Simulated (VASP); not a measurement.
# FeCu (Cmmm) in VASP: notebook, part 2 of 2

VASP 6.6.1. Earlier steps stand in the parts before.

**4. Single point, LDA, collinear spin, random start**

INCAR

```
PREC = Accurate
ENCUT = 520
EDIFF = 1E-6
ISMEAR = -1
SIGMA = 0.05
LREAL = False
LASPH = True
NELM = 100
ALGO = Normal
ISIF = 2
LWAVE = False
LCHARG = True
ISPIN = 2
MAGMOM = 0 0.49
LORBIT = 11
LMAXMIX = 4
LELF = True
LVHAR = True
NBANDS = 20
```

KPOINTS

```
Automatic mesh
0
Gamma
  9 9 5
```

POSCAR

```
FeCu
1.0
    1.4382720000     -1.9879340000      0.0000000000
    1.4382720000      1.9879340000      0.0000000000
    0.0000000000      0.0000000000      4.1381350000
Cu Fe
1 1
Direct
    0.5000000000      0.5000000000      0.5000000000
    0.0000000000      0.0000000000      0.0000000000
```

Potentials or basis: VASP PAW LDA potentials, release 64 (Cu, Fe).

Command:

```
$ cat potpaw_LDA.64/Cu/POTCAR potpaw_LDA.64/Fe/POTCAR > POTCAR
$ mpirun -np 1 vasp_std > vasp.out
```

OUTCAR:

```text
PREC = Accurate
   ENCUT = 520
   EDIFF = 1E-6
   ISMEAR = -1
   LREAL = False
   LASPH = True
   NELM = 100
   ISIF = 2
   ISPIN = 2
   LORBIT = 11

 ion  position               nearest neighbor table
   1  0.500  0.500  0.500-   2 2.52   2 2.52   2 2.52   2 2.52   2 2.87   2 2.87   2 2.87   2 2.87

   2  0.000  0.000  0.000-   1 2.52   1 2.52   1 2.52   1 2.52   1 2.87   1 2.87   1 2.87   1 2.87

  LATTYP: Found a base centered orthorhombic cell.
 ALAT       =     2.8765440000
 B/A-ratio  =     1.3821683242
 C/A-ratio  =     1.4385787250

  Lattice vectors:

 A1 = (   1.4382720000,  -1.9879340000,   0.0000000000)
 A2 = (   1.4382720000,   1.9879340000,   0.0000000000)
 A3 = (   0.0000000000,   0.0000000000,   4.1381350000)

Analysis of symmetry for initial positions (statically):
=====================================================================
 Subroutine PRICEL returns:
 Original cell was already a primitive cell.

 Routine SETGRP: Setting up the symmetry group for a
 base centered orthorhombic supercell.

 Subroutine GETGRP returns: Found  8 space group operations
 (whereof  8 operations were pure point group operations)
 out of a pool of  8 trial point group operations.

The static configuration has the point symmetry D_2h.

Analysis of symmetry for dynamics (positions and initial velocities):
=====================================================================
 Subroutine PRICEL returns:
 Original cell was already a primitive cell.

 Routine SETGRP: Setting up the symmetry group for a
 base centered orthorhombic supercell.

 Subroutine GETGRP returns: Found  8 space group operations
 (whereof  8 operations were pure point group operations)
 out of a pool of  8 trial point group operations.

The dynamic configuration has the point symmetry D_2h.

Analysis of structural, dynamic, and magnetic symmetry:
=====================================================================
 Subroutine PRICEL returns:
 Original cell was already a primitive cell.

[... 149 lines left out ...]
  ext. energy  EPLUGINS =         0.00000000
  ---------------------------------------------------
  free energy    TOTEN  =       -13.43391433 eV

  energy without entropy =      -13.41871566  energy(sigma->0) =      -13.42631500

 E-fermi :   6.3936     XC(G=0): -13.1420

 val. band max:        6.3630002549   @ k =   0.2222   0.0000   0.4000
 cond. band min:       6.3971499058   @ k =  -0.2222   0.2222   0.2000
 fundamental gap:      0.0341496509
 Fermi energy:         6.3936191837

 spin component 1

 k-point     1 :       0.0000    0.0000    0.0000
  band No.  band energies     occupation
      1      -2.5633      1.00000
      2       1.3282      1.00000
      3       2.4988      1.00000
      4       3.4353      1.00000
      5       3.4600      1.00000
      6       3.6614      1.00000
[... 541 lines left out ...]
     19      22.7209      0.00000
     20      24.9629      0.00000

 [... further k-points ...]

 spin component 2

 k-point     1 :       0.0000    0.0000    0.0000
  band No.  band energies     occupation
      1      -2.4023      1.00000
      2       1.7384      1.00000
      3       2.6448      1.00000
      4       3.7753      1.00000
      5       3.9774      1.00000
      6       4.2653      1.00000
[... 541 lines left out ...]
     19      23.0826      0.00000
     20      25.3772      0.00000

 [... further k-points ...]

------------------------ aborting loop because EDIFF is reached ----------------------------------------

  FORCE on cell =-STRESS in cart. coord.  units (eV):
  Direction    XX          YY          ZZ          XY          YZ          ZX
  --------------------------------------------------------------------------------------
  -------------------------------------------------------------------------------------
  Total       -2.4167872     -2.5757255     -1.9714864      0.0000000      0.0000000      0.0000000
  in kB     -163.6331773   -174.3943935   -133.4832365      0.0000000      0.0000000      0.0000000
  external PRESSURE =    -157.1702691 kB  Pullay stress =       0.0000000 kB

 VOLUME and BASIS-vectors are now :
 -----------------------------------------------------------------------------
  energy-cutoff  :      520.00
  volume of cell :       23.66
      direct lattice vectors                 reciprocal lattice vectors
     1.438272000 -1.987934000  0.000000000     0.347639389 -0.251517405  0.000000000
     1.438272000  1.987934000  0.000000000     0.347639389  0.251517405  0.000000000
     0.000000000  0.000000000  4.138135000     0.000000000  0.000000000  0.241654755

 POSITION                                       TOTAL-FORCE (eV/Angst)
 -----------------------------------------------------------------------------------
      1.43827      0.00000      2.06907        -0.000000      0.000000      0.000000
      0.00000      0.00000      0.00000         0.000000     -0.000000      0.000000
 -----------------------------------------------------------------------------------
    total drift:                               -0.000000     -0.000000     -0.000000

  FREE ENERGIE OF THE ION-ELECTRON SYSTEM (eV)
  ---------------------------------------------------
  free  energy   TOTEN  =       -13.4339143335 eV

  energy  without entropy=      -13.4187156625  energy(sigma->0) =      -13.42631500

 total charge

# of ion       s       p       d       tot
------------------------------------------
    1        0.470   0.436   9.146  10.052
    2        0.454   0.450   6.241   7.146
--------------------------------------------------
tot          0.924   0.886  15.387  17.198

 magnetization (x)

# of ion       s       p       d       tot
------------------------------------------
    1       -0.014  -0.037   0.105   0.055
    2        0.001  -0.002   2.281   2.280
--------------------------------------------------
tot         -0.013  -0.039   2.386   2.335
```

Run time: 45 s. Hardware: 1 thread of Intel Xeon Platinum 8488C (Sapphire Rapids), shared host; peak memory 0.17 GiB.

What came out:

| Item | Value |
| --- | --- |
| Free energy | -13.4339 eV |
| Pressure | -15.7 GPa |
| Band gap on the k mesh | none (metal or under the smearing width) |
| Net moment | 2.35 μB per cell |
| Site moments | Cu +0.06; Fe +2.28 μB |
| Valence electrons inside the program's atomic spheres | Cu 10.05; Fe 7.15 |

**5. Summary**

```tsv
spin	gap on the mesh (eV)	pressure (GPa)	moment (μB)
collinear, antiferromagnetic start	none	-15.6	2.35
collinear, ferrimagnetic start	none	-15.6	2.35
collinear, random start	none	-15.7	2.35
```

Alike in all rows: task single point; level LDA; potentials or basis VASP PAW LDA potentials, release 64 (Cu, Fe); cell as given; k mesh 9 × 9 × 5; cutoff (eV) 520; smearing fermi-dirac 0.05 eV.

Every run on the cell as given and a fine mesh finds a metal.

Absolute energies hang on the potentials; compare differences alone.
